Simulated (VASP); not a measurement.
# SnAs in VASP: notebook, part 2 of 2

VASP 6.6.1.

### Step 4. Single point, PBEsol

This run uses another cell than the first one, of 27.04 Å³/atom, 0.659 times its volume.

The input, INCAR:

```
SYSTEM = SnAs
PREC = Accurate
ENCUT = 400
EDIFF = 1E-7
ISMEAR = 1
SIGMA = 0.1
LREAL = .False.
LASPH = .True.
NELM = 120
ALGO = Normal
ISIF = 2
LWAVE = .False.
LCHARG = .False.
LDIPOL = .True.
IDIPOL = 3
DIPOL = 0.5 0.5 0.500
GGA = PS
NBANDS = 54
LVHAR = .True.
LVACPOTAV = .True.
```

The input, KPOINTS:

```
regular mesh
0
Gamma
  14 14 1
  0 0 0
```

The input, POSCAR:

```
SnAs
1.0
    4.0170736239      0.0000000000      0.0000000000
   -2.0085368120      3.4788878072      0.0000000000
    0.0000000000      0.0000000000     15.4797440774
As Sn
4 4
Direct
    0.3333333333      0.6666666667      0.1292011024
    0.0000000000      0.0000000000      0.3410861868
    0.6666666667      0.3333333333      0.5529712711
    0.3333333333      0.6666666667      0.7648563554
    0.6666666667      0.3333333333      0.2351436446
    0.3333333333      0.6666666667      0.4470287289
    0.0000000000      0.0000000000      0.6589138132
    0.6666666667      0.3333333333      0.8707988976
```

Potentials or basis: VASP PAW PBE potentials, release 64 (As, Sn_d).

Run with:

```sh
> cat potpaw_PBE.64/As/POTCAR potpaw_PBE.64/Sn_d/POTCAR > POTCAR
> mpirun -np 1 vasp_std > vasp.out
```

OUTCAR:

```text
SYSTEM = SnAs
   PREC = Accurate
   ENCUT = 400
   EDIFF = 1E-7
   ISMEAR = 1
   LREAL = .False.
   LASPH = .True.
   NELM = 120
   ISIF = 2
   GGA = PS

 Found     24 irreducible k-points:

 Following reciprocal coordinates:
            Coordinates               Weight
  0.000000  0.000000  0.000000      1.000000
  0.071429 -0.000000  0.000000      6.000000
  0.142857 -0.000000  0.000000      6.000000
  0.214286  0.000000  0.000000      6.000000
  0.285714 -0.000000  0.000000      6.000000
  0.357143 -0.000000  0.000000      6.000000
   k-points           NKPTS =     24   k-points in BZ     NKDIM =     24   number of bands    NBANDS=     54
   number of dos      NEDOS =    301   number of ions     NIONS =      8
   total plane-waves  NPLWV =  84672
   dimension x,y,z NGX =    28 NGY =   28 NGZ =  108
   dimension x,y,z NGXF=    56 NGYF=   56 NGZF=  216
   ions per type =               4   4
   NGX,Y,Z   is equivalent  to a cutoff of  11.59, 11.59, 11.60 a.u.
   NGXF,Y,Z  is equivalent  to a cutoff of  23.18, 23.18, 23.20 a.u.
 SYSTEM =  SnAs
   PREC   = accura    normal or accurate (medium, high low for compatibility)
   ISTART =      0    job   : 0-new  1-cont  2-samecut
   ICHARG =      2    charge: 1-file 2-atom 10-const
   ISPIN  =      1    spin polarized calculation?
   LNONCOLLINEAR =      F non collinear calculations
   LSORBIT =      F    spin-orbit coupling
   LASPH  =      T    aspherical Exc in radial PAW
   ENCUT  =  400.0 eV  29.40 Ry    5.42 a.u.   6.55  6.55 25.24*2*pi/ulx,y,z
   NELM   =    120;   NELMIN=  2; NELMDL= -5     # of ELM steps
   EDIFF  = 0.1E-06   stopping-criterion for ELM
   LREAL  =      F    real-space projection
   EDIFFG = 0.1E-05   stopping-criterion for IOM
   NSW    =      0    number of steps for IOM
   IBRION =     -1    ionic relax: 0-MD 1-quasi-New 2-CG
   NFREE  =      0    steps in history (QN), initial steepest desc. (CG)
   ISIF   =      2    stress and relaxation
   ISYM   =      2    0-nonsym 1-usesym 2-fastsym
   POTIM  = 0.5000    time-step for ionic-motion
   TEBEG  =    0.0;   TEEND  =   0.0 temperature during run
   PSTRESS=    0.0 pullay stress
   NELECT =      76.0000    total number of electrons
   NUPDOWN=      -1.0000    fix difference up-down
   EMIN   =  10.00;   EMAX   =-10.00  energy-range for DOS
   EFERMI =   0.00;   METHOD = LEGACY
   ISMEAR =     1;   SIGMA  =   0.10  broadening in eV -4-tet -1-fermi 0-gaus
   EFERMI_NEDOS =   21; number of points for ismear=-14 and -15
   IALGO  =     38    algorithm
   IMIX   =      4    mixing-type and parameters
     AMIX     =   0.40;   BMIX     =  1.00
     AMIX_MAG =   1.60;   BMIX_MAG =  1.00
  volume/ion in A,a.u.               =      27.04       182.48
  Fermi-wavevector in a.u.,A,eV,Ry     =   1.155158  2.182932 18.155476  1.334390
  Thomas-Fermi vector in A             =   2.291789
   LORBIT       =      0    0 simple, 1 ext, 2 COOP (PROOUT), +10 PAW based schemes
   GGA     = PS    functional components
   LHFCALC =     F    Hartree Fock is set to
   AEXX    =    0.0000 exact exchange contribution
   IVDW    =     0    specifies the selected vdW correction
   LEPSILON=     F    determine dielectric tensor
   LRPA    =     F    only Hartree local field effects (RPA)
 non-spin polarized calculation
 Methfessel and Paxton  Order N= 1 SIGMA  =   0.10
  energy-cutoff  :      400.00
  volume of cell :      216.33
 maximum number of plane-waves:      3979
 NGX is ok and might be reduce to    28
   NGX = 13   NGY = 13   NGZ = 51

 dipolmoment           0.000000      0.000000      0.253481 electrons x Angstroem

 number of electron      75.9999999 magnetization

 dipolmoment           0.000000      0.000000     -0.149729 electrons x Angstroem

 Free energy of the ion-electron system (eV)
  ---------------------------------------------------
  ext. energy  EPLUGINS =         0.00000000
  ---------------------------------------------------
  free energy    TOTEN  =       -36.72740517 eV

  energy without entropy =      -36.72728139  energy(sigma->0) =      -36.72736391

 E-fermi :   5.2411     XC(G=0):  -9.6299

 val. band max:        5.1910926140   @ k =   0.0714  -0.0000   0.0000
 cond. band min:       5.2454151181   @ k =   0.1429  -0.0000   0.0000
 fundamental gap:      0.0543225041
 Fermi energy:         5.2411391073

 k-point     1 :       0.0000    0.0000    0.0000
  band No.  band energies     occupation
      1     -16.2268      2.00000
      2     -16.2268      2.00000
      3     -16.2139      2.00000
      4     -16.1956      2.00000
      5     -16.1956      2.00000
      6     -16.1596      2.00000
[... 42 lines left out ...]
     49       9.2562      0.00000
     50      10.0738      0.00000

 k-point     2 :       0.0714   -0.0000    0.0000
  band No.  band energies     occupation
      1     -16.2283      2.00000
      2     -16.2263      2.00000
      3     -16.2131      2.00000
      4     -16.1960      2.00000
      5     -16.1949      2.00000
      6     -16.1600      2.00000
[... 42 lines left out ...]
     49       9.5579      0.00000
     50      10.0913      0.00000

 k-point     3 :       0.1429   -0.0000    0.0000
  band No.  band energies     occupation
      1     -16.2324      2.00000
      2     -16.2252      2.00000
      3     -16.2112      2.00000
      4     -16.1967      2.00000
      5     -16.1926      2.00000
      6     -16.1612      2.00000
[... 42 lines left out ...]
     49      10.0191      0.00000
     50      10.1988      0.00000

 k-point     4 :       0.2143    0.0000    0.0000
  band No.  band energies     occupation
      1     -16.2386      2.00000
      2     -16.2242      2.00000
      3     -16.2093      2.00000
      4     -16.1969      2.00000
      5     -16.1885      2.00000
      6     -16.1635      2.00000
[... 42 lines left out ...]
     49       9.8110      0.00000
     50      10.1853      0.00000

 k-point     5 :       0.2857   -0.0000    0.0000
  band No.  band energies     occupation
      1     -16.2456      2.00000
      2     -16.2239      2.00000
      3     -16.2087      2.00000
      4     -16.1956      2.00000
      5     -16.1833      2.00000
      6     -16.1688      2.00000
[... 42 lines left out ...]
     49      10.1438      0.00000
     50      10.3121      0.00000

 k-point     6 :       0.3571   -0.0000    0.0000
  band No.  band energies     occupation
      1     -16.2520      2.00000
      2     -16.2240      2.00000
      3     -16.2094      2.00000
      4     -16.1933      2.00000
      5     -16.1780      2.00000
      6     -16.1741      2.00000
[... 42 lines left out ...]
     49      10.2838      0.00000
     50      10.3617      0.00000

 [... further k-points ...]

 [bands above 50 left out]

------------------------ aborting loop because EDIFF is reached ----------------------------------------

  FORCE on cell =-STRESS in cart. coord.  units (eV):
  Direction    XX          YY          ZZ          XY          YZ          ZX
  --------------------------------------------------------------------------------------
  -------------------------------------------------------------------------------------
  Total       -2.1157121     -2.1157121     -0.0072297      0.0000000      0.0000000     -0.0000000
  in kB      -15.6694288    -15.6694288     -0.0535449      0.0000000      0.0000000     -0.0000000
  external PRESSURE =     -10.4641342 kB  Pullay stress =       0.0000000 kB

 VOLUME and BASIS-vectors are now :
 -----------------------------------------------------------------------------
  energy-cutoff  :      400.00
  volume of cell :      216.33
      direct lattice vectors                 reciprocal lattice vectors
     4.017073624  0.000000000  0.000000000     0.248937434  0.143724095  0.000000000
    -2.008536812  3.478887807  0.000000000     0.000000000  0.287448189  0.000000000
     0.000000000  0.000000000 15.479744077     0.000000000  0.000000000  0.064600551

 POSITION                                       TOTAL-FORCE (eV/Angst)
 -----------------------------------------------------------------------------------
     -0.00000      2.31926      2.00000         0.000000      0.000000      0.639822
      0.00000      0.00000      5.27993        -0.000000      0.000000      0.497531
      2.00854      1.15963      8.55985        -0.000000      0.000000      0.067294
     -0.00000      2.31926     11.83978         0.000000     -0.000000      0.736020
      2.00854      1.15963      3.63996        -0.000000      0.000000     -1.364375
     -0.00000      2.31926      6.91989         0.000000     -0.000000     -0.003799
      0.00000      0.00000     10.19982         0.000000     -0.000000     -0.359738
      2.00854      1.15963     13.47974        -0.000000      0.000000     -0.212754
 -----------------------------------------------------------------------------------
    total drift:                                0.000000     -0.000000     -0.465384

  FREE ENERGIE OF THE ION-ELECTRON SYSTEM (eV)
  ---------------------------------------------------
  free  energy   TOTEN  =       -36.7274051706 eV

  energy  without entropy=      -36.7272813896  energy(sigma->0) =      -36.72736391
```

It took 13 min on 1 thread of AMD EPYC 7R43 (Zen 3), shared host; peak memory 0.32 GiB.

The run converged, but some of its settings lie outside the range that counts as converged, so its numbers aren't taken as properties of the slab.

What came out:

```
Free energy            : -36.7274 eV
Largest force          : 1.364 eV/Å
Band gap on the k mesh : none (metal or under the smearing width)
```

Caveat: the PAW data sets were made with another functional, which shifts forces and pressure a little.

### Step 5. Single point, PBEsol

This run uses another cell than the first one, of 30.53 Å³/atom, 0.744 times its volume.

INCAR is that of step 4.

The input, KPOINTS:

```
regular mesh
0
Gamma
  12 12 1
  0 0 0
```

The input, POSCAR:

```
SnAs
1.0
    4.0170736239      0.0000000000      0.0000000000
   -2.0085368120      3.4788878072      0.0000000000
    0.0000000000      0.0000000000     17.4797440774
As Sn
4 4
Direct
    0.3333333333      0.6666666667      0.1716272267
    0.0000000000      0.0000000000      0.3592688115
    0.6666666667      0.3333333333      0.5469103962
    0.3333333333      0.6666666667      0.7345519809
    0.6666666667      0.3333333333      0.2654480191
    0.3333333333      0.6666666667      0.4530896038
    0.0000000000      0.0000000000      0.6407311885
    0.6666666667      0.3333333333      0.8283727733
```

Run with:

```sh
> cat potpaw_PBE.64/As/POTCAR potpaw_PBE.64/Sn_d/POTCAR > POTCAR
> mpirun -np 1 vasp_std > vasp.out
```

Wall time 7 min (1 thread of AMD EPYC 7R43 (Zen 3), shared host); peak memory 0.31 GiB.

The run converged, but some of its settings lie outside the range that counts as converged, so its numbers aren't taken as properties of the slab.

What came out:

```
Free energy            : -36.6669 eV
Largest force          : 1.497 eV/Å
Band gap on the k mesh : none (metal or under the smearing width)
```

Caveat: the PAW data sets were made with another functional, which shifts forces and pressure a little.
